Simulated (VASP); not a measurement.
A run of VASP 6.6.1 is set up as follows.

File INCAR:

```
  PREC = Accurate
  ENCUT = 520
  EDIFF = 1E-6
  ISMEAR = 1
  SIGMA = 0.15
  LREAL = F
  LASPH = T
  NELM = 100
  ALGO = Normal
  ISIF = 2
  LWAVE = F
  LCHARG = F
  GGA = PE
  NBANDS = 24
```

Contents of KPOINTS:

```
regular mesh
0
Gamma
  3 3 3
```

Contents of POSCAR:

```
MgSi2P4
1.0
    0.0000000000      5.7294450000      0.0000002800
    5.7294450000      0.0000000000      0.0000002800
    2.8647227500      2.8647227500     -5.0492007200
P Si Mg
4 2 1
Direct
    0.7223763389      0.0126002611      0.3040784653
    0.8245378078      0.8695456576      0.7833393231
   -0.0279800709      0.6939881128      0.3122072728
    0.3670660790      0.3659938984      0.7142869546
    0.0285032173      0.0273785010     -0.0761538322
    0.7262377686      0.2323442065      0.5342048015
    0.4308152874      0.7211001230      0.2624168450
```

Potentials or basis: VASP PAW PBE potentials, release 64 (P, Si, Mg).

Launch:

```bash
$ cat potpaw_PBE.64/P/POTCAR potpaw_PBE.64/Si/POTCAR potpaw_PBE.64/Mg/POTCAR > POTCAR
$ mpirun -np 1 vasp_std > vasp.out
```

(1) Predict the band gap on the k mesh.

(2) What does it give for the pressure?

(3) What does it give for the largest force?

## Answers

(1) 1.03 eV, indirect (least direct gap 1.18 eV).

(2) 1.6 GPa.

(3) 0.204 eV/Å.

Caveat: the k mesh is coarse (spacing up to 0.42 Å⁻¹), so the values aren't converged.

Time and hardware: the PBE single point behind this (7 atoms in its input) took 48 s of wall time on one MPI rank of AMD EPYC 9R45 (Zen 5). The host was shared with other jobs.
